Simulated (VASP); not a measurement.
# LuSi2 (P6/mmm) in VASP: single point with PBEsol

Aim: the single point of LuSi2 with PBEsol.

All numbers are computed with VASP 6.6.1; they aren't measurements. Logs are shortened: lines on timing, memory, paths and dates and some standing lists are left out, and cuts for length are marked.

## 1. The cell of the first run

Symmetry: P6/mmm, No. 191, hexagonal system. Conventional cell: a = 3.824 Å, b = 3.824 Å, c = 4.129 Å, α = 90.00°, β = 90.00°, γ = 120.00°. Within 4.2 Å of Lu (site symmetry 6/mmm) lie 12 Si at 3.02 Å and 8 Lu at 3.82 to 4.13 Å. Si (site symmetry -6m2) has 3 Si at 2.21 Å within 2.9 Å.

## 2. Single point, PBEsol (17.43 Å³/atom)

File INCAR:

```
PREC     = Accurate       # precision mode
ENCUT    = 520            # plane-wave cutoff, eV
EDIFF    = 1E-7           # SCF threshold, eV
ISMEAR   = -1             # smearing method
SIGMA    = 0.05           # smearing width, eV
LREAL    = False          # projectors in reciprocal space
LASPH    = True           # aspherical terms in the spheres
NELM     = 60             # most SCF steps
ALGO     = Normal         # electronic algorithm
ISIF     = 2              # what is computed and relaxed
LWAVE    = False          # write WAVECAR
LCHARG   = False          # write CHGCAR
GGA      = PS             # functional
NBANDS   = 24             # bands
```

File KPOINTS:

```
Automatic mesh
0
Gamma
  13 13 10
```

File POSCAR:

```
LuSi2
1.0
    3.8235501750      0.0000000000      0.0000000000
   -1.9117750874      3.3112915842      0.0000000000
    0.0000000000      0.0000000000      4.1294319308
Lu Si
1 2
Direct
    0.0000000000      0.0000000000      0.0000000000
    0.3333333333      0.6666666667      0.5000000000
    0.6666666667      0.3333333333      0.5000000000
```

Potentials or basis: VASP PAW PBE potentials, release 64 (Lu, Si).

Launch:

```sh
cat potpaw_PBE.64/Lu/POTCAR potpaw_PBE.64/Si/POTCAR > POTCAR
mpirun -np 1 vasp_std > vasp.out
```

OUTCAR:

```text
PREC = Accurate
   ENCUT = 520
   EDIFF = 1E-7
   ISMEAR = -1
   LREAL = False
   LASPH = True
   NELM = 60
   ISIF = 2
   GGA = PS

 ion  position               nearest neighbor table
   1  0.000  0.000  0.000-   2 3.02   3 3.02   2 3.02   3 3.02   2 3.02   2 3.02   3 3.02   3 3.02
                             3 3.02   3 3.02   2 3.02   2 3.02
   2  0.333  0.667  0.500-   3 2.21   3 2.21   3 2.21   1 3.02   1 3.02   1 3.02   1 3.02   1 3.02
                             1 3.02
   3  0.667  0.333  0.500-   2 2.21   2 2.21   2 2.21   1 3.02   1 3.02   1 3.02   1 3.02   1 3.02
                             1 3.02

  LATTYP: Found a hexagonal cell.
 ALAT       =     3.8235501750
 C/A-ratio  =     1.0799994094

  Lattice vectors:

 A1 = (   3.8235501750,   0.0000000000,   0.0000000000)
 A2 = (  -1.9117750874,   3.3112915842,   0.0000000000)
 A3 = (   0.0000000000,   0.0000000000,   4.1294319308)

Analysis of symmetry for initial positions (statically):
=====================================================================
 Subroutine PRICEL returns:
 Original cell was already a primitive cell.

 Routine SETGRP: Setting up the symmetry group for a
 hexagonal supercell.

 Subroutine GETGRP returns: Found 24 space group operations
 (whereof 24 operations were pure point group operations)
 out of a pool of 24 trial point group operations.

The static configuration has the point symmetry D_6h.

Analysis of symmetry for dynamics (positions and initial velocities):
=====================================================================
 Subroutine PRICEL returns:
 Original cell was already a primitive cell.

 Routine SETGRP: Setting up the symmetry group for a
 hexagonal supercell.

 Subroutine GETGRP returns: Found 24 space group operations
 (whereof 24 operations were pure point group operations)
 out of a pool of 24 trial point group operations.

The dynamic configuration has the point symmetry D_6h.

 Subroutine INISYM returns: Found 24 space group operations
 (whereof 24 operations are pure point group operations),
 and found     1 'primitive' translations

----------------------------------------------------------------------------------------

                                     Primitive cell

  volume of cell :      52.2823

  direct lattice vectors                    reciprocal lattice vectors
     3.823550175  0.000000000  0.000000000     0.261537041  0.150998481  0.000000000
    -1.911775087  3.311291584  0.000000000     0.000000000  0.301996962  0.000000000
     0.000000000  0.000000000  4.129431931     0.000000000  0.000000000  0.242164060

  length of vectors
     3.823550175  3.823550175  4.129431931     0.301996962  0.301996962  0.242164060

  position of ions in fractional coordinates (direct lattice)
     0.000000000  0.000000000  0.000000000
     0.333333333  0.666666667  0.500000000
     0.666666667  0.333333333  0.500000000

  ion indices of the primitive-cell ions
   primitive index   ion index
                 1           1
                 2           2
                 3           3

----------------------------------------------------------------------------------------

 KPOINTS: Automatic mesh

Automatic generation of k-mesh.
 Grid dimensions read from file:
 generate k-points for:   13   13   10

 Generating k-lattice:

  Cartesian coordinates                     Fractional coordinates (reciprocal lattice)
     0.020118234  0.011615268  0.000000000     0.076923077  0.000000000  0.000000000
     0.000000000  0.023230536  0.000000000     0.000000000  0.076923077  0.000000000
     0.000000000  0.000000000  0.024216406     0.000000000  0.000000000  0.100000000

  Length of vectors
     0.023230536  0.023230536  0.024216406

  Shift w.r.t. Gamma in fractional coordinates (k-lattice)
     0.000000000  0.000000000  0.000000000

 Subroutine IBZKPT returns following result:
 ===========================================

 Found    126 irreducible k-points:

 Following reciprocal coordinates:
            Coordinates               Weight
  0.000000  0.000000  0.000000      1.000000
  0.076923  0.000000  0.000000      6.000000
  0.153846  0.000000  0.000000      6.000000
  0.230769  0.000000  0.000000      6.000000
  0.307692  0.000000  0.000000      6.000000
  0.384615  0.000000  0.000000      6.000000
[... 16 lines left out ...]
  0.076923  0.000000  0.100000     12.000000
  0.153846  0.000000  0.100000     12.000000
 [... further k-points ...]
   k-points           NKPTS =    126   k-points in BZ     NKDIM =    126   number of bands    NBANDS=     24
   number of dos      NEDOS =    301   number of ions     NIONS =      3
   total plane-waves  NPLWV =  25088
   dimension x,y,z NGX =    28 NGY =   28 NGZ =   32
   dimension x,y,z NGXF=    56 NGYF=   56 NGZF=   64
   ions per type =               1   2
   NGX,Y,Z   is equivalent  to a cutoff of  12.17, 12.17, 12.88 a.u.
   NGXF,Y,Z  is equivalent  to a cutoff of  24.35, 24.35, 25.77 a.u.
 SYSTEM =  unknown system
   PREC   = accura    normal or accurate (medium, high low for compatibility)
   ISTART =      0    job   : 0-new  1-cont  2-samecut
   ICHARG =      2    charge: 1-file 2-atom 10-const
   ISPIN  =      1    spin polarized calculation?
   LNONCOLLINEAR =      F non collinear calculations
   LSORBIT =      F    spin-orbit coupling
   LASPH  =      T    aspherical Exc in radial PAW
   ENCUT  =  520.0 eV  38.22 Ry    6.18 a.u.   7.11  7.11  7.68*2*pi/ulx,y,z
   NELM   =     60;   NELMIN=  2; NELMDL= -5     # of ELM steps
   EDIFF  = 0.1E-06   stopping-criterion for ELM
   LREAL  =      F    real-space projection
   EDIFFG = 0.1E-05   stopping-criterion for IOM
   NSW    =      0    number of steps for IOM
   IBRION =     -1    ionic relax: 0-MD 1-quasi-New 2-CG
   NFREE  =      0    steps in history (QN), initial steepest desc. (CG)
   ISIF   =      2    stress and relaxation
   ISYM   =      2    0-nonsym 1-usesym 2-fastsym
   POTIM  = 0.5000    time-step for ionic-motion
   TEBEG  =    0.0;   TEEND  =   0.0 temperature during run
   PSTRESS=    0.0 pullay stress
   NELECT =      33.0000    total number of electrons
   NUPDOWN=      -1.0000    fix difference up-down
   EMIN   =  10.00;   EMAX   =-10.00  energy-range for DOS
   EFERMI =   0.00;   METHOD = LEGACY
   ISMEAR =    -1;   SIGMA  =   0.05  broadening in eV -4-tet -1-fermi 0-gaus
   EFERMI_NEDOS =   21; number of points for ismear=-14 and -15
   IALGO  =     38    algorithm
   IMIX   =      4    mixing-type and parameters
     AMIX     =   0.40;   BMIX     =  1.00
     AMIX_MAG =   1.60;   BMIX_MAG =  1.00
  volume/ion in A,a.u.               =      17.43       117.61
  Fermi-wavevector in a.u.,A,eV,Ry     =   1.404305  2.653751 26.831658  1.972071
  Thomas-Fermi vector in A             =   2.526880
   LORBIT       =      0    0 simple, 1 ext, 2 COOP (PROOUT), +10 PAW based schemes
   GGA     = PS    functional components
   LHFCALC =     F    Hartree Fock is set to
   AEXX    =    0.0000 exact exchange contribution
   IVDW    =     0    specifies the selected vdW correction
   LEPSILON=     F    determine dielectric tensor
   LRPA    =     F    only Hartree local field effects (RPA)
 non-spin polarized calculation
  energy-cutoff  :      520.00
  volume of cell :       52.28
 maximum number of plane-waves:      1437
   NGX = 15   NGY = 15   NGZ = 15

 number of electron      32.9999986 magnetization

 Free energy of the ion-electron system (eV)
  ---------------------------------------------------
  ext. energy  EPLUGINS =         0.00000000
  ---------------------------------------------------
  free energy    TOTEN  =       -17.58640314 eV

  energy without entropy =      -17.57067308  energy(sigma->0) =      -17.57853811

 E-fermi :   7.2205     XC(G=0): -11.4418

 val. band max:        7.2200727503   @ k =   0.1538   0.0769   0.2000
 cond. band min:       7.2249896342   @ k =   0.0769   0.0769   0.2000
 fundamental gap:      0.0049168839
 Fermi energy:         7.2205039920

 k-point     1 :       0.0000    0.0000    0.0000
  band No.  band energies     occupation
      1     -49.2592      2.00000
      2     -19.9718      2.00000
      3     -19.8835      2.00000
      4     -19.8835      2.00000
      5      -6.0151      2.00000
      6       1.8728      2.00000
[... 16 lines left out ...]
     23      10.7681      0.00000
     24      10.7681      0.00000

 k-point     2 :       0.0769    0.0000    0.0000
  band No.  band energies     occupation
      1     -49.2590      2.00000
      2     -19.9704      2.00000
      3     -19.8929      2.00000
      4     -19.8857      2.00000
      5      -5.9317      2.00000
      6       1.8766      2.00000
[... 16 lines left out ...]
     23      10.9343      0.00000
     24      11.3373      0.00000

 k-point     3 :       0.1538    0.0000    0.0000
  band No.  band energies     occupation
      1     -49.2582      2.00000
      2     -19.9662      2.00000
      3     -19.9190      2.00000
      4     -19.8917      2.00000
      5      -5.6841      2.00000
      6       1.8189      2.00000
[... 16 lines left out ...]
     23      11.4184      0.00000
     24      12.1153      0.00000

 k-point     4 :       0.2308    0.0000    0.0000
  band No.  band energies     occupation
      1     -49.2571      2.00000
      2     -19.9604      2.00000
      3     -19.9555      2.00000
      4     -19.9002      2.00000
      5      -5.2802      2.00000
      6       1.0692      2.00000
[... 16 lines left out ...]
     23      12.1829      0.00000
     24      12.3171      0.00000

 k-point     5 :       0.3077    0.0000    0.0000
  band No.  band energies     occupation
      1     -49.2559      2.00000
      2     -19.9937      2.00000
      3     -19.9542      2.00000
      4     -19.9092      2.00000
      5      -4.7329      2.00000
      6      -0.0454      2.00000
[... 16 lines left out ...]
     23      12.9736      0.00000
     24      13.1755      0.00000

 k-point     6 :       0.3846    0.0000    0.0000
  band No.  band energies     occupation
      1     -49.2550      2.00000
      2     -20.0251      2.00000
      3     -19.9491      2.00000
      4     -19.9166      2.00000
      5      -4.0654      2.00000
      6      -1.1171      2.00000
[... 16 lines left out ...]
     23      13.8856      0.00000
     24      14.2339      0.00000
[... 379 lines left out ...]
 k-point    21 :       0.3077    0.3077    0.0000
  band No.  band energies     occupation
      1     -49.2538      2.00000
      2     -20.0070      2.00000
      3     -19.9827      2.00000
      4     -19.9429      2.00000
      5      -2.5983      2.00000
      6      -1.9350      2.00000
[... 16 lines left out ...]
     23      13.3327      0.00000
     24      13.7073      0.00000

 k-point    22 :       0.0000    0.0000    0.1000
  band No.  band energies     occupation
      1     -49.2592      2.00000
      2     -19.9790      2.00000
      3     -19.8830      2.00000
      4     -19.8830      2.00000
      5      -5.9409      2.00000
      6       1.8563      2.00000
[... 16 lines left out ...]
     23      10.5729      0.00000
     24      11.0630      0.00000

 k-point    23 :       0.0769    0.0000    0.1000
  band No.  band energies     occupation
      1     -49.2589      2.00000
      2     -19.9774      2.00000
      3     -19.8924      2.00000
      4     -19.8852      2.00000
      5      -5.8592      2.00000
      6       1.8612      2.00000
[... 16 lines left out ...]
     23      10.5563      0.00000
     24      11.6946      0.00000

 k-point    24 :       0.1538    0.0000    0.1000
  band No.  band energies     occupation
      1     -49.2581      2.00000
      2     -19.9731      2.00000
      3     -19.9183      2.00000
      4     -19.8912      2.00000
      5      -5.6168      2.00000
      6       1.8111      2.00000
[... 16 lines left out ...]
     23      11.0530      0.00000
     24      12.1082      0.00000

 [... further k-points ...]
[... 5 lines left out ...]
  --------------------------------------------------------------------------------------
  -------------------------------------------------------------------------------------
  Total        4.0358043      4.0358043     -2.8252030      0.0000000     -0.0000000     -0.0000000
  in kB      123.6762060    123.6762060    -86.5776322      0.0000000     -0.0000000     -0.0000000
  external PRESSURE =      53.5915932 kB  Pullay stress =       0.0000000 kB

 VOLUME and BASIS-vectors are now :
 -----------------------------------------------------------------------------
  energy-cutoff  :      520.00
  volume of cell :       52.28
      direct lattice vectors                 reciprocal lattice vectors
     3.823550175  0.000000000  0.000000000     0.261537041  0.150998481  0.000000000
    -1.911775087  3.311291584  0.000000000     0.000000000  0.301996962  0.000000000
     0.000000000  0.000000000  4.129431931     0.000000000  0.000000000  0.242164060

 POSITION                                       TOTAL-FORCE (eV/Angst)
 -----------------------------------------------------------------------------------
      0.00000      0.00000      0.00000         0.000000      0.000000      0.000000
     -0.00000      2.20753      2.06472         0.000000      0.000000      0.000000
      1.91178      1.10376      2.06472        -0.000000     -0.000000      0.000000
 -----------------------------------------------------------------------------------
    total drift:                               -0.000000      0.000000      0.000000

  FREE ENERGIE OF THE ION-ELECTRON SYSTEM (eV)
  ---------------------------------------------------
  free  energy   TOTEN  =       -17.5864031366 eV

  energy  without entropy=      -17.5706730832  energy(sigma->0) =      -17.57853811
```

It took 86 s on 1 thread of Intel Xeon 6975P-C (Granite Rapids), shared host; peak memory 0.29 GiB.

What came out:

```yaml
Free_energy: -17.5864 eV
Pressure: 5.4 GPa
Band_gap_on_the_k_mesh: zero (an odd number of electrons rules out a gap without spin polarisation)
```

Levels at points of the mesh, in eV from the Fermi level:
```tsv
k point	band 13	band 14	band 15	band 16	band 17	band 18	band 19	band 20
(0.00, 0.00, 0.00)	-3.38	-3.38	-3.35	-2.32	0.28	1.15	1.15	2.74
(0.00, 0.00, 0.50)	-5.25	-2.55	-2.55	-0.89	-0.89	0.74	0.74	1.20
```

Caveat: the cell stands under pressure; the PAW data sets were made with another functional, which shifts forces and pressure a little; spin-orbit coupling is left out, which moves the levels of the heavy elements.
